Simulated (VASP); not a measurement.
# CsK2AlF6 (Fm-3m) in VASP: notebook

Aim: see how the results for CsK2AlF6 move with the level of theory and the settings. Levels: PBEsol, LDA. Tasks: single point, relaxation of cell and atoms.

Program: VASP 6.6.1. These are calculated values, not measurements. Logs are shortened: lines on timing, memory, paths and dates and some standing lists are left out, and cuts for length are marked.

### 1 The cell of the first run

Symmetry: Fm-3m, No. 225, cubic system. Conventional cell: a = 9.067 Å, b = 9.067 Å, c = 9.067 Å, α = 90.00°, β = 90.00°, γ = 90.00°. Within 4.3 Å of K (site symmetry -43m) lie 12 F at 3.24 Å and 4 Cs at 3.93 Å and 4 Al at 3.93 Å. Within 3.6 Å of Cs (site symmetry m-3m) lie 6 F at 2.72 Å. Within 2.4 Å of Al (site symmetry m-3m) lie 6 F at 1.82 Å. Within 2.4 Å of F (site symmetry 4mm) lie 1 Al at 1.82 Å.

### 2 Single point, PBEsol

Contents of INCAR:

```
SYSTEM = CsK2AlF6
PREC     = Accurate       ! precision mode
ENCUT    = 520            ! plane-wave cutoff, eV
EDIFF    = 1E-6           ! SCF threshold, eV
ISMEAR   = 0              ! smearing method
SIGMA    = 0.02           ! smearing width, eV
LREAL    = .FALSE.        ! projectors in reciprocal space
LASPH    = .TRUE.         ! aspherical terms in the spheres
NELM     = 80             ! most SCF steps
ALGO     = Normal         ! electronic algorithm
ISIF     = 2              ! what is computed and relaxed
LWAVE    = .FALSE.        ! write WAVECAR
LCHARG   = .FALSE.        ! write CHGCAR
GGA      = PS             ! functional
NBANDS   = 47             ! bands
```

Contents of KPOINTS:

```
regular mesh
0
G
  4 4 4
  0 0 0
```

Contents of POSCAR:

```
CsK2AlF6
1.0
    0.0000000000      4.5333733940      4.5333733940
    4.5333733940      0.0000000000      4.5333733940
    4.5333733940      4.5333733940      0.0000000000
K Cs Al F
2 1 1 6
Direct
    0.7500000000      0.7500000000      0.7500000000
    0.2500000000      0.2500000000      0.2500000000
    0.5000000000      0.5000000000      0.5000000000
    0.0000000000      0.0000000000      0.0000000000
    0.7995134035      0.2004865965      0.2004865965
    0.2004865965      0.2004865965      0.7995134035
    0.2004865965      0.7995134035      0.7995134035
    0.2004865965      0.7995134035      0.2004865965
    0.7995134035      0.2004865965      0.7995134035
    0.7995134035      0.7995134035      0.2004865965
```

Potentials or basis: VASP PAW PBE potentials, release 64 (K_sv, Cs_sv, Al, F).

On the command line:

```console
cat potpaw_PBE.64/K_sv/POTCAR potpaw_PBE.64/Cs_sv/POTCAR potpaw_PBE.64/Al/POTCAR potpaw_PBE.64/F/POTCAR > POTCAR
mpirun -np 1 vasp_std > vasp.out
```

OUTCAR:

```text
SYSTEM = CsK2AlF6
   PREC = Accurate
   ENCUT = 520
   EDIFF = 1E-6
   ISMEAR = 0
   LREAL = .FALSE.
   LASPH = .TRUE.
   NELM = 80
   ISIF = 2
   GGA = PS

 ion  position               nearest neighbor table
   1  0.750  0.750  0.750-
   2  0.250  0.250  0.250-
   3  0.500  0.500  0.500-
   4  0.000  0.000  0.000-   5 1.82   6 1.82   7 1.82   8 1.82   9 1.82  10 1.82
   5  0.800  0.200  0.200-   4 1.82
   6  0.200  0.200  0.800-   4 1.82
   7  0.200  0.800  0.800-   4 1.82
   8  0.200  0.800  0.200-   4 1.82
   9  0.800  0.200  0.800-   4 1.82
  10  0.800  0.800  0.200-   4 1.82

  LATTYP: Found a face centered cubic cell.
 ALAT       =     9.0667467880

  Lattice vectors:

 A1 = (   0.0000000000,   4.5333733940,   4.5333733940)
 A2 = (   4.5333733940,   0.0000000000,   4.5333733940)
 A3 = (   4.5333733940,   4.5333733940,   0.0000000000)

Analysis of symmetry for initial positions (statically):
=====================================================================
 Subroutine PRICEL returns:
 Original cell was already a primitive cell.

 Routine SETGRP: Setting up the symmetry group for a
 face centered cubic supercell.

 Subroutine GETGRP returns: Found 48 space group operations
 (whereof 48 operations were pure point group operations)
 out of a pool of 48 trial point group operations.

The static configuration has the point symmetry O_h .

Analysis of symmetry for dynamics (positions and initial velocities):
=====================================================================
 Subroutine PRICEL returns:
 Original cell was already a primitive cell.

 Routine SETGRP: Setting up the symmetry group for a
 face centered cubic supercell.

 Subroutine GETGRP returns: Found 48 space group operations
 (whereof 48 operations were pure point group operations)
 out of a pool of 48 trial point group operations.

The dynamic configuration has the point symmetry O_h .

 Subroutine INISYM returns: Found 48 space group operations
 (whereof 48 operations are pure point group operations),
 and found     1 'primitive' translations

----------------------------------------------------------------------------------------

                                     Primitive cell

  volume of cell :     186.3350

  direct lattice vectors                    reciprocal lattice vectors
     0.000000000  4.533373394  4.533373394    -0.110293143  0.110293143  0.110293143
     4.533373394  0.000000000  4.533373394     0.110293143 -0.110293143  0.110293143
     4.533373394  4.533373394  0.000000000     0.110293143  0.110293143 -0.110293143

  length of vectors
     6.411158137  6.411158137  6.411158137     0.191033327  0.191033327  0.191033327

  position of ions in fractional coordinates (direct lattice)
     0.750000000  0.750000000  0.750000000
     0.250000000  0.250000000  0.250000000
     0.500000000  0.500000000  0.500000000
     0.000000000  0.000000000  0.000000000
     0.799513404  0.200486596  0.200486596
     0.200486596  0.200486596  0.799513404
     0.200486596  0.799513404  0.799513404
     0.200486596  0.799513404  0.200486596
     0.799513404  0.200486596  0.799513404
     0.799513404  0.799513404  0.200486596

  ion indices of the primitive-cell ions
   primitive index   ion index
                 1           1
                 2           2
                 3           3
                 4           4
                 5           5
                 6           6
                 7           7
                 8           8
                 9           9
                10          10

----------------------------------------------------------------------------------------

 KPOINTS: regular mesh

Automatic generation of k-mesh.
 Grid dimensions read from file:
 generate k-points for:    4    4    4

 Generating k-lattice:

  Cartesian coordinates                     Fractional coordinates (reciprocal lattice)
    -0.027573286  0.027573286  0.027573286     0.250000000  0.000000000  0.000000000
     0.027573286 -0.027573286  0.027573286     0.000000000  0.250000000  0.000000000
     0.027573286  0.027573286 -0.027573286     0.000000000  0.000000000  0.250000000

  Length of vectors
     0.047758332  0.047758332  0.047758332

  Shift w.r.t. Gamma in fractional coordinates (k-lattice)
     0.000000000  0.000000000  0.000000000

 Subroutine IBZKPT returns following result:
 ===========================================

 Found      8 irreducible k-points:

 Following reciprocal coordinates:
            Coordinates               Weight
  0.000000  0.000000  0.000000      1.000000
  0.250000  0.000000  0.000000      8.000000
  0.500000  0.000000  0.000000      4.000000
  0.250000  0.250000  0.000000      6.000000
  0.500000  0.250000  0.000000     24.000000
 -0.250000  0.250000  0.000000     12.000000
  0.500000  0.500000  0.000000      3.000000
 -0.250000  0.500000  0.250000      6.000000
   k-points           NKPTS =      8   k-points in BZ     NKDIM =      8   number of bands    NBANDS=     47
   number of dos      NEDOS =    301   number of ions     NIONS =     10
   total plane-waves  NPLWV = 110592
   dimension x,y,z NGX =    48 NGY =   48 NGZ =   48
   dimension x,y,z NGXF=    96 NGYF=   96 NGZF=   96
   ions per type =               2   1   1   6
   NGX,Y,Z   is equivalent  to a cutoff of  12.45, 12.45, 12.45 a.u.
   NGXF,Y,Z  is equivalent  to a cutoff of  24.89, 24.89, 24.89 a.u.
 SYSTEM =  CsK2AlF6
   PREC   = accura    normal or accurate (medium, high low for compatibility)
   ISTART =      0    job   : 0-new  1-cont  2-samecut
   ICHARG =      2    charge: 1-file 2-atom 10-const
   ISPIN  =      1    spin polarized calculation?
   LNONCOLLINEAR =      F non collinear calculations
   LSORBIT =      F    spin-orbit coupling
   LASPH  =      T    aspherical Exc in radial PAW
   ENCUT  =  520.0 eV  38.22 Ry    6.18 a.u.  11.92 11.92 11.92*2*pi/ulx,y,z
   NELM   =     80;   NELMIN=  2; NELMDL= -5     # of ELM steps
   EDIFF  = 0.1E-05   stopping-criterion for ELM
   LREAL  =      F    real-space projection
   EDIFFG = 0.1E-04   stopping-criterion for IOM
   NSW    =      0    number of steps for IOM
   IBRION =     -1    ionic relax: 0-MD 1-quasi-New 2-CG
   NFREE  =      0    steps in history (QN), initial steepest desc. (CG)
   ISIF   =      2    stress and relaxation
   ISYM   =      2    0-nonsym 1-usesym 2-fastsym
   POTIM  = 0.5000    time-step for ionic-motion
   TEBEG  =    0.0;   TEEND  =   0.0 temperature during run
   PSTRESS=    0.0 pullay stress
   NELECT =      72.0000    total number of electrons
   NUPDOWN=      -1.0000    fix difference up-down
   EMIN   =  10.00;   EMAX   =-10.00  energy-range for DOS
   EFERMI =   0.00;   METHOD = LEGACY
   ISMEAR =     0;   SIGMA  =   0.02  broadening in eV -4-tet -1-fermi 0-gaus
   EFERMI_NEDOS =   21; number of points for ismear=-14 and -15
   IALGO  =     38    algorithm
   IMIX   =      4    mixing-type and parameters
     AMIX     =   0.40;   BMIX     =  1.00
     AMIX_MAG =   1.60;   BMIX_MAG =  1.00
  volume/ion in A,a.u.               =      18.63       125.75
  Fermi-wavevector in a.u.,A,eV,Ry     =   1.192397  2.253303 19.344905  1.421810
  Thomas-Fermi vector in A             =   2.328436
   LORBIT       =      0    0 simple, 1 ext, 2 COOP (PROOUT), +10 PAW based schemes
   GGA     = PS    functional components
   LHFCALC =     F    Hartree Fock is set to
   AEXX    =    0.0000 exact exchange contribution
   IVDW    =     0    specifies the selected vdW correction
   LEPSILON=     F    determine dielectric tensor
   LRPA    =     F    only Hartree local field effects (RPA)
 non-spin polarized calculation
 Gauss-broadening in eV      SIGMA  =   0.02
  energy-cutoff  :      520.00
  volume of cell :      186.34
 maximum number of plane-waves:      5044
   NGX = 23   NGY = 23   NGZ = 23

 number of electron      72.0000012 magnetization

 Free energy of the ion-electron system (eV)
  ---------------------------------------------------
  ext. energy  EPLUGINS =         0.00000000
  ---------------------------------------------------
  free energy    TOTEN  =       -49.77171636 eV

  energy without entropy =      -49.77171636  energy(sigma->0) =      -49.77171636

 E-fermi :  -1.9906     XC(G=0):  -8.5277

 val. band max:       -2.0805499384   @ k =   0.0000   0.0000   0.0000
 cond. band min:       3.6777046950   @ k =   0.0000   0.0000   0.0000
 fundamental gap:      5.7582546335
 Fermi energy:        -1.9905907015

 k-point     1 :       0.0000    0.0000    0.0000
  band No.  band energies     occupation
      1     -29.2040      2.00000
      2     -29.1964      2.00000
      3     -22.4082      2.00000
      4     -21.7028      2.00000
      5     -21.7028      2.00000
      6     -21.7028      2.00000
[... 39 lines left out ...]
     46       8.2140      0.00000
     47       9.1292      0.00000

 k-point     2 :       0.2500    0.0000    0.0000
  band No.  band energies     occupation
      1     -29.2027      2.00000
      2     -29.1974      2.00000
      3     -22.3814      2.00000
      4     -21.7465      2.00000
      5     -21.6979      2.00000
      6     -21.6979      2.00000
[... 39 lines left out ...]
     46       8.6766      0.00000
     47       8.8336      0.00000

 k-point     3 :       0.5000    0.0000    0.0000
  band No.  band energies     occupation
      1     -29.1999      2.00000
      2     -29.1999      2.00000
      3     -22.3506      2.00000
      4     -21.7934      2.00000
      5     -21.6930      2.00000
      6     -21.6930      2.00000
[... 239 lines left out ...]
     46       8.7605      0.00000
     47       8.7605      0.00000

 k-point     8 :      -0.2500    0.5000    0.2500
  band No.  band energies     occupation
      1     -29.1998      2.00000
      2     -29.1998      2.00000
      3     -22.3452      2.00000
      4     -21.7396      2.00000
      5     -21.7057      2.00000
      6     -21.7057      2.00000
[... 39 lines left out ...]
     46       8.3169      0.00000
     47       8.4156      0.00000

------------------------ aborting loop because EDIFF is reached ----------------------------------------

  FORCE on cell =-STRESS in cart. coord.  units (eV):
  Direction    XX          YY          ZZ          XY          YZ          ZX
  --------------------------------------------------------------------------------------
  -------------------------------------------------------------------------------------
  Total       -0.0175006     -0.0175006     -0.0175006      0.0000000      0.0000000     -0.0000000
  in kB       -0.1504766     -0.1504766     -0.1504766      0.0000000      0.0000000     -0.0000000
  external PRESSURE =      -0.1504766 kB  Pullay stress =       0.0000000 kB

 VOLUME and BASIS-vectors are now :
 -----------------------------------------------------------------------------
  energy-cutoff  :      520.00
  volume of cell :      186.34
      direct lattice vectors                 reciprocal lattice vectors
     0.000000000  4.533373394  4.533373394    -0.110293143  0.110293143  0.110293143
     4.533373394  0.000000000  4.533373394     0.110293143 -0.110293143  0.110293143
     4.533373394  4.533373394  0.000000000     0.110293143  0.110293143 -0.110293143

 POSITION                                       TOTAL-FORCE (eV/Angst)
 -----------------------------------------------------------------------------------
      6.80006      6.80006      6.80006         0.000000      0.000000      0.000000
      2.26669      2.26669      2.26669         0.000000      0.000000     -0.000000
      4.53337      4.53337      4.53337         0.000000      0.000000      0.000000
      0.00000      0.00000      0.00000         0.000000     -0.000000     -0.000000
      1.81776      4.53337      4.53337         0.022834      0.000000      0.000000
      4.53337      4.53337      1.81776         0.000000      0.000000      0.022834
      7.24899      4.53337      4.53337        -0.022834      0.000000      0.000000
      4.53337      1.81776      4.53337         0.000000      0.022834      0.000000
      4.53337      7.24899      4.53337         0.000000     -0.022834      0.000000
      4.53337      4.53337      7.24899         0.000000      0.000000     -0.022834
 -----------------------------------------------------------------------------------
    total drift:                               -0.000000     -0.000000      0.000000

  FREE ENERGIE OF THE ION-ELECTRON SYSTEM (eV)
  ---------------------------------------------------
  free  energy   TOTEN  =       -49.7717163647 eV

  energy  without entropy=      -49.7717163647  energy(sigma->0) =      -49.77171636
```

It took 34 s on 1 thread of Intel Xeon 6975P-C (Granite Rapids), shared host; peak memory 0.35 GiB.

What came out:

| Property | Result |
| --- | --- |
| Free energy | -49.7717 eV |
| Pressure | 0.0 GPa |
| Largest force | 0.023 eV/Å |
| Band gap on the k mesh | 5.76 eV |

Forces on the atoms (eV/Å):
```
K    0.000  0.000  0.000
K    0.000  0.000  0.000
Cs   0.000  0.000  0.000
Al   0.000  0.000  0.000
F    0.023  0.000  0.000
F    0.000  0.000  0.023
F   -0.023  0.000  0.000
F    0.000  0.023  0.000
F    0.000 -0.023  0.000
F    0.000  0.000 -0.023
```

Caveat: the PAW data sets were made with another functional, which shifts forces and pressure a little; spin-orbit coupling is left out, which moves the levels of the heavy elements.

### 3 Single point, PBEsol

Contents of INCAR:

```
SYSTEM = CsK2AlF6
PREC = Accurate
ENCUT = 520
EDIFF = 1E-6
ISMEAR = 0
SIGMA = 0.05
LREAL = .FALSE.
LASPH = .TRUE.
NELM = 100
ALGO = Normal
ISIF = 2
LWAVE = .FALSE.
LCHARG = .FALSE.
GGA = PS
NBANDS = 47
```

Contents of KPOINTS:

```
regular mesh
0
G
  6 6 6
  0 0 0
```

POSCAR is that of step 2.

Potentials or basis: VASP PAW PBE potentials, release 64 (K_sv, Cs_sv, Al, F).

On the command line:

```console
cat potpaw_PBE.64/K_sv/POTCAR potpaw_PBE.64/Cs_sv/POTCAR potpaw_PBE.64/Al/POTCAR potpaw_PBE.64/F/POTCAR > POTCAR
mpirun -np 1 vasp_std > vasp.out
```

It took 62 s on 1 thread of Intel Xeon 6975P-C (Granite Rapids), shared host; peak memory 0.39 GiB.

Results (log left out):

```
Free energy            : -49.7714 eV
Pressure               : 0.0 GPa
Largest force          : 0.023 eV/Å
Band gap on the k mesh : 5.76 eV
```

Forces in eV/Å, atoms in the order of the input:
```
K    0.000  0.000  0.000
K    0.000  0.000  0.000
Cs   0.000  0.000  0.000
Al   0.000  0.000  0.000
F    0.023  0.000  0.000
F    0.000  0.000  0.023
F   -0.023  0.000  0.000
F    0.000  0.023  0.000
F    0.000 -0.023  0.000
F    0.000  0.000 -0.023
```

Levels at points of the mesh, in eV from the valence-band top:
| k point | band 33 | band 34 | band 35 | band 36 | band 37 | band 38 | band 39 | band 40 |
| --- | --- | --- | --- | --- | --- | --- | --- | --- |
| (0.00, 0.00, 0.00) | -0.50 | 0.00 | 0.00 | 0.00 | 5.76 | 8.60 | 8.60 | 8.71 |
| (0.50, 0.00, 0.00) | -0.58 | -0.05 | -0.01 | -0.01 | 7.46 | 7.81 | 8.72 | 8.72 |
| (0.50, 0.50, 0.00) | -0.28 | -0.19 | -0.19 | -0.01 | 7.79 | 7.90 | 8.39 | 9.12 |

Caveat: the PAW data sets were made with another functional, which shifts forces and pressure a little; spin-orbit coupling is left out, which moves the levels of the heavy elements. A k mesh can miss the band edges.

### 4 Single point, LDA

Contents of INCAR:

```
PREC = Accurate ; ENCUT = 520
EDIFF = 1E-6 ; ISMEAR = 0
SIGMA = 0.05 ; LREAL = F
LASPH = T ; NELM = 60
ALGO = Normal ; ISIF = 2
LWAVE = F ; LCHARG = T
GGA = CA ; LELF = T
LVHAR = T ; NBANDS = 47
```

Contents of KPOINTS:

```
regular mesh
0
Gamma
  6 6 6
```

POSCAR is that of step 3.

Potentials or basis: VASP PAW LDA potentials, release 64 (K_sv, Cs_sv, Al, F).

On the command line:

```console
cat potpaw_LDA.64/K_sv/POTCAR potpaw_LDA.64/Cs_sv/POTCAR potpaw_LDA.64/Al/POTCAR potpaw_LDA.64/F/POTCAR > POTCAR
mpirun -np 1 vasp_std > vasp.out
```

Run time: 60 s. Hardware: 1 thread of Intel Xeon 6975P-C (Granite Rapids), shared host; peak memory 0.33 GiB.

It converged, with:

| Item | Value |
| --- | --- |
| Free energy | -52.5842 eV |
| Pressure | -2.7 GPa |
| Largest force | 0.169 eV/Å |
| Band gap on the k mesh | 5.50 eV |

Forces on the atoms (eV/Å):
```
K    0.000  0.000  0.000
K    0.000  0.000  0.000
Cs   0.000  0.000  0.000
Al   0.000  0.000  0.000
F   -0.169  0.000  0.000
F    0.000  0.000 -0.169
F    0.169  0.000  0.000
F    0.000 -0.169  0.000
F    0.000  0.169  0.000
F    0.000  0.000  0.169
```

Levels at points of the mesh, in eV from the valence-band top:
```csv
k point,band 32,band 33,band 34,band 35,band 36,band 37,band 38,band 39,band 40,band 41
"(0.00, 0.00, 0.00)",-0.51,-0.51,0.00,0.00,0.00,5.50,8.41,8.41,8.56,8.56
"(0.50, 0.00, 0.00)",-0.60,-0.59,-0.06,-0.01,-0.01,7.23,7.56,8.57,8.57,8.84
"(0.50, 0.50, 0.00)",-0.36,-0.27,-0.19,-0.19,-0.01,7.59,7.64,8.18,8.98,9.01
```

Caveat: spin-orbit coupling is left out, which moves the levels of the heavy elements.

(Continued in part 2 of 2.)
